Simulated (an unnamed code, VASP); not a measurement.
# Al36Ga12HN47 (H_N): VASP beside the unnamed code

Aim: how closely do two programs agree when they are given the same cell, functional and k mesh? Of the first pair: The structure shown is the start of the unnamed-code relaxation below; VASP solves that cell, so the two are compared at the walk's first step.

Method: plane waves, with VASP 6.6.1 beside it; PBEsol, in the unnamed code.

### 1. The structure

The cell holds 96 atoms: 36 Al, 12 Ga, 47 N and 1 H. Its edges and angles: a = 10.087 Å, b = 9.390 Å, c = 10.836 Å, α = 90.0°, β = 90.0°, γ = 90.0°. It derives from Al3GaN4 (Al3GaN4 (Pm)). Nearest the centre at fractional (0.561, 0.500, 0.584): H96 at 0.05 Å, Al30 at 1.88 Å, Al26 at 1.88 Å, Al28 at 1.93 Å, Al36 at 1.94 Å, N64 at 3.06 Å, N83 at 3.06 Å, N59 at 3.07 Å. The cell carries charge −1.

### 2. The unnamed code: relaxation, PBEsol

The unnamed code runs on its default PAW (the set named soft_2) files.

The two programs are compared at the cell with which this relaxation starts, whose forces are those of its first step.

Contents of input.yaml:

```yaml
crystal:
  lattice:
    - [10.08692036, 0.0, 0.00025278]
    - [0.0, 9.39015678, 0.0]
    - [-0.00644816, 0.0, 10.83601904]
  atoms:
    - { symbol: Al, position: [0.25011429, 0.16666667, 0.08366547] }
    - { symbol: Al, position: [0.00045975, 0.16666667, 0.41740262] }
    - { symbol: Al, position: [0.00054363, 0.0, 0.16584607] }
    - { symbol: Ga, position: [0.24970976, 0.0, 0.33310101] }
    - { symbol: "N", position: [0.05558729, 0.0, 0.33316331] }
    - { symbol: "N", position: [0.06122767, 0.16666667, 0.08357752] }
    - { symbol: "N", position: [0.31256195, 0.16666667, 0.42009678] }
    - { symbol: "N", position: [0.31159516, 0.0, 0.16314772] }
    - { symbol: Al, position: [0.25011429, 0.16666667, 0.58366547] }
    - { symbol: Al, position: [0.00045975, 0.16666667, 0.91740262] }
    - { symbol: Al, position: [0.00054363, 0.0, 0.66584607] }
    - { symbol: Ga, position: [0.24970976, 0.0, 0.83310101] }
    - { symbol: "N", position: [0.05558729, 0.0, 0.83316331] }
    - { symbol: "N", position: [0.06122767, 0.16666667, 0.58357752] }
    - { symbol: "N", position: [0.31256195, 0.16666667, 0.92009678] }
    - { symbol: "N", position: [0.31159516, 0.0, 0.66314772] }
    - { symbol: Al, position: [0.25011429, 0.5, 0.08366547] }
    - { symbol: Al, position: [0.00045975, 0.5, 0.41740262] }
    - { symbol: Al, position: [0.00054363, 0.33333333, 0.16584607] }
    - { symbol: Ga, position: [0.24970976, 0.33333333, 0.33310101] }
    - { symbol: "N", position: [0.05558729, 0.33333333, 0.33316331] }
    - { symbol: "N", position: [0.06122767, 0.5, 0.08357752] }
    - { symbol: "N", position: [0.31256195, 0.5, 0.42009678] }
    - { symbol: "N", position: [0.31159516, 0.33333333, 0.16314772] }
    - { symbol: Al, position: [0.25011429, 0.5, 0.58366547] }
    - { symbol: Al, position: [0.00045975, 0.5, 0.91740262] }
    - { symbol: Al, position: [0.00054363, 0.33333333, 0.66584607] }
    - { symbol: Ga, position: [0.24970976, 0.33333333, 0.83310101] }
    - { symbol: "N", position: [0.05558729, 0.33333333, 0.83316331] }
    - { symbol: "N", position: [0.06122767, 0.5, 0.58357752] }
    - { symbol: "N", position: [0.31256195, 0.5, 0.92009678] }
    - { symbol: "N", position: [0.31159516, 0.33333333, 0.66314772] }
    - { symbol: Al, position: [0.25011429, 0.83333333, 0.08366547] }
    - { symbol: Al, position: [0.00045975, 0.83333333, 0.41740262] }
    - { symbol: Al, position: [0.00054363, 0.66666667, 0.16584607] }
    - { symbol: Ga, position: [0.24970976, 0.66666667, 0.33310101] }
    - { symbol: "N", position: [0.05558729, 0.66666667, 0.33316331] }
    - { symbol: "N", position: [0.06122767, 0.83333333, 0.08357752] }
    - { symbol: "N", position: [0.31256195, 0.83333333, 0.42009678] }
    - { symbol: "N", position: [0.31159516, 0.66666667, 0.16314772] }
    - { symbol: Al, position: [0.25011429, 0.83333333, 0.58366547] }
    - { symbol: Al, position: [0.00045975, 0.83333333, 0.91740262] }
    - { symbol: Al, position: [0.00054363, 0.66666667, 0.66584607] }
    - { symbol: Ga, position: [0.24970976, 0.66666667, 0.83310101] }
    - { symbol: "N", position: [0.05558729, 0.66666667, 0.83316331] }
    - { symbol: "N", position: [0.06122767, 0.83333333, 0.58357752] }
    - { symbol: "N", position: [0.31256195, 0.83333333, 0.92009678] }
    - { symbol: "N", position: [0.31159516, 0.66666667, 0.66314772] }
    - { symbol: Al, position: [0.75011429, 0.16666667, 0.08366547] }
    - { symbol: Al, position: [0.50045975, 0.16666667, 0.41740262] }
    - { symbol: Al, position: [0.50054363, 0.0, 0.16584607] }
    - { symbol: Ga, position: [0.74970976, 0.0, 0.33310101] }
    - { symbol: "N", position: [0.55558729, 0.0, 0.33316331] }
    - { symbol: "N", position: [0.56122767, 0.16666667, 0.08357752] }
    - { symbol: "N", position: [0.81256195, 0.16666667, 0.42009678] }
    - { symbol: "N", position: [0.81159516, 0.0, 0.16314772] }
    - { symbol: Al, position: [0.75011429, 0.16666667, 0.58366547] }
    - { symbol: Al, position: [0.50045975, 0.16666667, 0.91740262] }
    - { symbol: Al, position: [0.50054363, 0.0, 0.66584607] }
    - { symbol: Ga, position: [0.74970976, 0.0, 0.83310101] }
    - { symbol: "N", position: [0.55558729, 0.0, 0.83316331] }
    - { symbol: "N", position: [0.56122767, 0.16666667, 0.58357752] }
    - { symbol: "N", position: [0.81256195, 0.16666667, 0.92009678] }
    - { symbol: "N", position: [0.81159516, 0.0, 0.66314772] }
    - { symbol: Al, position: [0.75011429, 0.5, 0.08366547] }
    - { symbol: Al, position: [0.50045975, 0.5, 0.41740262] }
    - { symbol: Al, position: [0.50054363, 0.33333333, 0.16584607] }
    - { symbol: Ga, position: [0.74970976, 0.33333333, 0.33310101] }
    - { symbol: "N", position: [0.55558729, 0.33333333, 0.33316331] }
    - { symbol: "N", position: [0.56122767, 0.5, 0.08357752] }
    - { symbol: "N", position: [0.81256195, 0.5, 0.42009678] }
    - { symbol: "N", position: [0.81159516, 0.33333333, 0.16314772] }
    - { symbol: Al, position: [0.75011429, 0.5, 0.58366547] }
    - { symbol: Al, position: [0.50045975, 0.5, 0.91740262] }
    - { symbol: Al, position: [0.50054363, 0.33333333, 0.66584607] }
    - { symbol: Ga, position: [0.74970976, 0.33333333, 0.83310101] }
    - { symbol: "N", position: [0.55558729, 0.33333333, 0.83316331] }
    - { symbol: H, position: [0.56122767, 0.5, 0.58357752] }
    - { symbol: "N", position: [0.81256195, 0.5, 0.92009678] }
    - { symbol: "N", position: [0.81159516, 0.33333333, 0.66314772] }
    - { symbol: Al, position: [0.75011429, 0.83333333, 0.08366547] }
    - { symbol: Al, position: [0.50045975, 0.83333333, 0.41740262] }
    - { symbol: Al, position: [0.50054363, 0.66666667, 0.16584607] }
    - { symbol: Ga, position: [0.74970976, 0.66666667, 0.33310101] }
    - { symbol: "N", position: [0.55558729, 0.66666667, 0.33316331] }
    - { symbol: "N", position: [0.56122767, 0.83333333, 0.08357752] }
    - { symbol: "N", position: [0.81256195, 0.83333333, 0.42009678] }
    - { symbol: "N", position: [0.81159516, 0.66666667, 0.16314772] }
    - { symbol: Al, position: [0.75011429, 0.83333333, 0.58366547] }
    - { symbol: Al, position: [0.50045975, 0.83333333, 0.91740262] }
    - { symbol: Al, position: [0.50054363, 0.66666667, 0.66584607] }
    - { symbol: Ga, position: [0.74970976, 0.66666667, 0.83310101] }
    - { symbol: "N", position: [0.55558729, 0.66666667, 0.83316331] }
    - { symbol: "N", position: [0.56122767, 0.83333333, 0.58357752] }
    - { symbol: "N", position: [0.81256195, 0.83333333, 0.92009678] }
    - { symbol: "N", position: [0.81159516, 0.66666667, 0.66314772] }
  host:
    repeats: [2, 3, 2]
    atoms:
      - { symbol: Al, position: [0.50022857, 0.5, 0.16733093] }
      - { symbol: Al, position: [0.00091951, 0.5, 0.83480524] }
      # ... 6 more atoms of the perfect host
total_charge: -1
basis:
  ecutwfc: 420
  xc_grid: 2
hamiltonian:
  xc: pbesol
kpoints:
  mp_grid: { grid: [1, 1, 1], shift: [0.25, 0.25, 0.25] }
magnetization:
  spin_polarized: true
  initial_magnetization: 1
  spin_locking: { lock_magnetization: hard }
scf:
  occupations: { method: fixed }
  max_iter: 80
output:
  forces: true
  charged_corrections:
    epsilon: [4.99, 4.79, 4.8]
    static_epsilon: [9.98, 8.63, 8.67]
    defect_position: [0.561228, 0.5, 0.583578]
relax:
  f_tol: 0.02
  max_steps: 80
  random_displacement: { amplitude: 0.05, seed: 2139 }
checkpoint:
  write: "../qm1_M1.relax.run"
  compress: false
  write_wavefunctions: true
  write_every: 100000
```

The run is started by

```
$ dft run input.yaml --threads 8 --pin off --max-ram 14131MiB --backend cpu --events-out ev --progress --plain --runs-dir out
```

Numbers of over 12 decimals in the logs are rounded to 6 here.

What it wrote:

```text
Engine: dft, aarch64-unknown-linux-gnu
Pseudopotentials: kind: paw
Pseudopotential: Al, paw, valence charge 3, recommended cutoff 420 eV (normal), Al.paw
Pseudopotential: Ga, paw, valence charge 13, recommended cutoff 420 eV (normal), Ga.paw
Pseudopotential: N, paw, valence charge 5, recommended cutoff 420 eV (normal), N.paw
Pseudopotential: H, paw, valence charge 1, recommended cutoff 420 eV (normal), H.paw
Functional definition: PBEsol
  exchange = pbesol_x
  correlation = pbesol_c
Crystal: 96 atoms, lattice volume = 1026.364 Å³
Basis set: ecut = 420 eV, 20007 PW (Γ), exchange–correlation on 144×128×150 points (8 copies of the dense FFT grid, shifted against one another)
Bands: 347, of which v1, the nominal top of the filled ones, is band 251 counted from 1 (250 counted from 0)
Symmetry: 1 space group operations
k-points: 1
Non-local potential: Al, projectors of the file, l = 0: 2, l = 1: 2, l = 2: 1
Non-local potential: Ga, projectors of the file, l = 0: 2, l = 1: 2, l = 2: 3, l = 3: 1
Non-local potential: N, projectors of the file, l = 0: 2, l = 1: 2, l = 2: 1
Non-local potential: H, projectors of the file, l = 0: 2, l = 1: 1
PAW form: soft (Blöchl's): semilocal exchange-correlation on the pseudo side does not see the compensation charge
PAW frozen core: Al, regenerated for the run's functional, and the local potential with it (the file was generated under x = pbe(κ = 0.804, μ = 0.219515), c = pbe(β = 0.066725))
PAW frozen core: Ga, regenerated for the run's functional, and the local potential with it (the file was generated under x = pbe(κ = 0.804, μ = 0.219515), c = pbe(β = 0.066725))
PAW frozen core: N, regenerated for the run's functional, and the local potential with it (the file was generated under x = pbe(κ = 0.804, μ = 0.219515), c = pbe(β = 0.066725))
PAW one-centre angular grid: Al, 110 points (default); XC on 64 Gauss nodes
PAW one-centre angular grid: Ga, 590 points (default); XC on 64 Gauss nodes
PAW one-centre angular grid: N, 110 points (default); XC on 64 Gauss nodes
PAW one-centre angular grid: H, 110 points (default); XC on 64 Gauss nodes
Initial density: superposition of atomic densities (chi_scale 0.1, normalization cell, long waves kept (reshape's long-wave potential 0.27 eV rms))
Starting moments: Σ|m| = 1 μB on 96 of 96 sites
Initial wavefunctions: pseudopotential atomic-orbital guess
Functional: x = pbesol(κ = 0.804, μ = 0.123457), c = pbesol(β = 0.046)
SCF iter   1: F=—  HF=-81754.122113 eV  |F-HF|=—  |Δ(HF+E_count)|=         —  Δρ=5.94e-2 (↑5.88e-2 ↓5.94e-2)  dr2=1.63e2  dr2_m=5.10e-2  M=1.000 μB ∫|m|=1.008 μB  β_m=0.30  ethr=3.10e-3  ⟨swp⟩=5.0  Hψ=2090  notcnv=0  defer=188
preconditioner: auto → Resta (q_TF=auto, 2.421 Å⁻¹)  ε∞=3.8  [insulator: Δε(μ)=0.044 eV  Ē_g=15.606 eV  n_scr=252 (ndim 8)  ℏωp=25.9 eV  f_vac=0.000  ε∞_Penn≈3.8]
spin=Collinear: Resta preconditioning applied to the charge; magnetization (m = ρ↑ − ρ↓) channel mixes plain (no charge-response kernel on spin).
SCF iter   2: F=—  HF=-81717.658522 eV  |F-HF|=—  |Δ(HF+E_count)|=    3.65e1  Δρ=3.14e-2 (↑3.10e-2 ↓3.14e-2)  dr2=4.34e1  dr2_m=3.18e-2  M=1.000 μB ∫|m|=1.040 μB  β_m=0.44  ethr=3.10e-3  ⟨swp⟩=2.0  Hψ=1218  notcnv=0  defer=188
SCF iter   3: F=—  HF=-81705.361229 eV  |F-HF|=—  |Δ(HF+E_count)|=    1.23e1  Δρ=1.28e-2 (↑1.28e-2 ↓1.26e-2)  dr2=4.96e0  dr2_m=1.07e-2  M=1.000 μB ∫|m|=1.157 μB  β_m=0.66  ethr=3.10e-3  ⟨swp⟩=2.5  Hψ=1020  notcnv=0  defer=189
SCF iter   4: F=—  HF=-81704.944583 eV  |F-HF|=—  |Δ(HF+E_count)|=   4.17e-1  Δρ=6.55e-3 (↑6.55e-3 ↓6.06e-3)  dr2=2.76e0  dr2_m=2.27e-3  M=1.000 μB ∫|m|=1.082 μB  β_m=0.57  ethr=9.89e-4  ⟨swp⟩=3.0  Hψ=1004  notcnv=0  defer=189
SCF iter   5: F=—  HF=-81704.536204 eV  |F-HF|=—  |Δ(HF+E_count)|=   4.08e-1  Δρ=3.69e-3 (↑3.69e-3 ↓3.22e-3)  dr2=9.36e-1  dr2_m=1.75e-3  M=1.000 μB ∫|m|=1.097 μB  β_m=0.63  ethr=5.51e-4  ⟨swp⟩=2.5  Hψ=639  notcnv=0  defer=189
SCF iter   6: F=—  HF=-81704.408295 eV  |F-HF|=—  |Δ(HF+E_count)|=   1.28e-1  Δρ=2.48e-3 (↑2.48e-3 ↓2.24e-3)  dr2=4.26e-1  dr2_m=1.45e-3  M=1.000 μB ∫|m|=1.112 μB  β_m=0.81  ethr=1.87e-4  ⟨swp⟩=2.0  Hψ=716  notcnv=0  defer=189
SCF iter   7: F=—  HF=-81704.481164 eV  |F-HF|=—  |Δ(HF+E_count)|=   7.29e-2  Δρ=4.13e-3 (↑4.13e-3 ↓2.96e-3)  dr2=1.02e0  dr2_m=7.27e-3  M=1.000 μB ∫|m|=1.350 μB  β_m=0.59  ethr=8.50e-5  ⟨swp⟩=3.0  Hψ=804  notcnv=0  defer=189  recentre
SCF iter   8: F=—  HF=-81704.400714 eV  |F-HF|=—  |Δ(HF+E_count)|=   8.04e-2  Δρ=2.72e-3 (↑2.72e-3 ↓1.24e-3)  dr2=6.65e-2  dr2_m=3.43e-2  M=1.000 μB ∫|m|=1.795 μB  β_m=0.79  ethr=8.50e-5  ⟨swp⟩=2.5  Hψ=802  notcnv=0  defer=189
SCF iter   9: F=—  HF=-81704.466287 eV  |F-HF|=—  |Δ(HF+E_count)|=   6.56e-2  Δρ=2.49e-3 (↑2.49e-3 ↓1.17e-3)  dr2=4.68e-2  dr2_m=3.02e-2  M=1.000 μB ∫|m|=1.984 μB  β_m=0.90  ethr=1.33e-5  ⟨swp⟩=3.0  Hψ=803  notcnv=0  defer=189
[...]
--- Relaxed structure (16 steps of the walk, 16 accepted, 0 SCFs on fresh bases) ---
  F+E_penalty+E_count = -81708.58195344 eV   max|allowed force component| = 1.097e-2 eV/Å
  atoms:
    - { symbol: Al, position: [0.249067, 0.166640, 0.081949] }
    - { symbol: Al, position: [0.000330455, 0.166657, 0.415883] }
    - { symbol: Al, position: [-0.000751544, 0.000279113, 0.164265] }
    - { symbol: Ga, position: [0.249546, 0.00028105, 0.332392] }
    - { symbol: N, position: [0.055132, 6.233611769079474e-5, 0.331202] }
    - { symbol: N, position: [0.060120, 0.166627, 0.081873] }
    - { symbol: N, position: [0.313130, 0.166954, 0.418265] }
    - { symbol: N, position: [0.310616, 0.000541761, 0.162401] }
    - { symbol: Al, position: [0.252460, 0.167530, 0.582240] }
    - { symbol: Al, position: [-0.000560463, 0.167416, 0.915362] }
    - { symbol: Al, position: [-0.00085532, 0.00060509, 0.663544] }
    - { symbol: Ga, position: [0.248589, 0.000589918, 0.831008] }
    - { symbol: N, position: [0.054261, 0.000227512, 0.831112] }
    - { symbol: N, position: [0.063641, 0.165274, 0.581003] }
    - { symbol: N, position: [0.311423, 0.166259, 0.918918] }
    - { symbol: N, position: [0.312624, 0.000931506, 0.661788] }
    - { symbol: Al, position: [0.249288, 0.500280, 0.082175] }
    - { symbol: Al, position: [0.00355187, 0.499961, 0.416156] }
    - { symbol: Al, position: [-0.000766141, 0.333389, 0.164350] }
    - { symbol: Ga, position: [0.249668, 0.333107, 0.330810] }
    - { symbol: N, position: [0.055547, 0.332457, 0.330995] }
    - { symbol: N, position: [0.060142, 0.500223, 0.082132] }
    - { symbol: N, position: [0.310148, 0.500078, 0.415802] }
    - { symbol: N, position: [0.310629, 0.333218, 0.160508] }
    - { symbol: Al, position: [0.255898, 0.501744, 0.582300] }
    - { symbol: Al, position: [-0.000844452, 0.499969, 0.915560] }
    - { symbol: Al, position: [0.00627439, 0.332396, 0.664209] }
    - { symbol: Ga, position: [0.251442, 0.333994, 0.831463] }
    - { symbol: N, position: [0.057159, 0.333697, 0.832612] }
    - { symbol: N, position: [0.064521, 0.500138, 0.581890] }
    - { symbol: N, position: [0.311909, 0.501105, 0.919214] }
    - { symbol: N, position: [0.311273, 0.333323, 0.662151] }
    - { symbol: Al, position: [0.248839, 0.834120, 0.082933] }
    - { symbol: Al, position: [-0.000647363, 0.833647, 0.415538] }
    - { symbol: Al, position: [-0.000923862, 0.666721, 0.164438] }
    - { symbol: Ga, position: [0.249490, 0.666904, 0.331238] }
    - { symbol: N, position: [0.055319, 0.667706, 0.331147] }
    - { symbol: N, position: [0.059819, 0.833621, 0.082096] }
    - { symbol: N, position: [0.312252, 0.833469, 0.418909] }
    - { symbol: N, position: [0.310869, 0.667266, 0.161222] }
    - { symbol: Al, position: [0.248898, 0.836029, 0.582270] }
    - { symbol: Al, position: [-0.00161852, 0.833544, 0.915725] }
    - { symbol: Al, position: [0.00364081, 0.667012, 0.663617] }
    - { symbol: Ga, position: [0.247715, 0.668261, 0.833764] }
    - { symbol: N, position: [0.054139, 0.667094, 0.832614] }
    - { symbol: N, position: [0.060609, 0.835246, 0.580941] }
    - { symbol: N, position: [0.310818, 0.835506, 0.920037] }
    - { symbol: N, position: [0.304572, 0.671962, 0.664435] }
    - { symbol: Al, position: [0.748949, 0.166900, 0.081677] }
    - { symbol: Al, position: [0.501277, 0.168317, 0.417197] }
    - { symbol: Al, position: [0.499788, 0.000418718, 0.166360] }
    - { symbol: Ga, position: [0.748556, -0.00024391, 0.331764] }
[...]
- { symbol: Al, position: [0.750032, 0.167170, 0.581984] }
    - { symbol: Al, position: [0.499293, 0.166646, 0.915171] }
    - { symbol: Al, position: [0.501426, 0.000338037, 0.664965] }
    - { symbol: Ga, position: [0.748994, 4.84665422014658e-5, 0.831603] }
[...]
- { symbol: Ga, position: [0.748102, 0.334165, 0.332714] }
[...]
- { symbol: Al, position: [0.500188, 0.500744, 0.914343] }
    - { symbol: Al, position: [0.504636, 0.353541, 0.659266] }
    - { symbol: Ga, position: [0.747721, 0.334070, 0.828752] }
[...]
- { symbol: H, position: [0.629523, 0.500882, 0.692369] }
[...]
- { symbol: Al, position: [0.748754, 0.832894, 0.081999] }
    - { symbol: Al, position: [0.500314, 0.830174, 0.417768] }
    - { symbol: Al, position: [0.500001, 0.665671, 0.165299] }
    - { symbol: Ga, position: [0.748727, 0.664745, 0.332782] }
    - { symbol: N, position: [0.554946, 0.664337, 0.332529] }
    - { symbol: N, position: [0.560024, 0.834085, 0.084465] }
    - { symbol: N, position: [0.811633, 0.833115, 0.418036] }
    - { symbol: N, position: [0.810331, 0.666279, 0.161736] }
    - { symbol: Al, position: [0.749837, 0.831080, 0.582088] }
    - { symbol: Al, position: [0.498793, 0.836011, 0.918307] }
    - { symbol: Al, position: [0.494395, 0.657276, 0.668119] }
    - { symbol: Ga, position: [0.747116, 0.665329, 0.828276] }
    - { symbol: N, position: [0.553233, 0.671926, 0.836276] }
    - { symbol: N, position: [0.560563, 0.827351, 0.584332] }
    - { symbol: N, position: [0.810994, 0.832685, 0.918301] }
    - { symbol: N, position: [0.815976, 0.667545, 0.659837] }
```

It took 6.8 min on 8 threads of Arm Neoverse V1, shared host; peak memory 3.9 GiB.

The column dr2 measures how far the density is from self-consistency, as an energy; F and HF (Harris–Foulkes) agree once it is small.

(Part 1 of 2 ends here.)

[Lines on the potential files, build, host, timing and source positions are cut from VASP's logs without a mark.]

[Logs are printed without paths, hosts, clocks, repeated set-up lines and the standing remarks that a program may print on its own settings, such as how far it seeks lower states.]

[Hosts, paths, dates, database ids (printed as entryN), source tags and the programs' standing remarks are cut or masked in the printed files.]

[VASP runs that did not converge can be left out without a line of their own.]
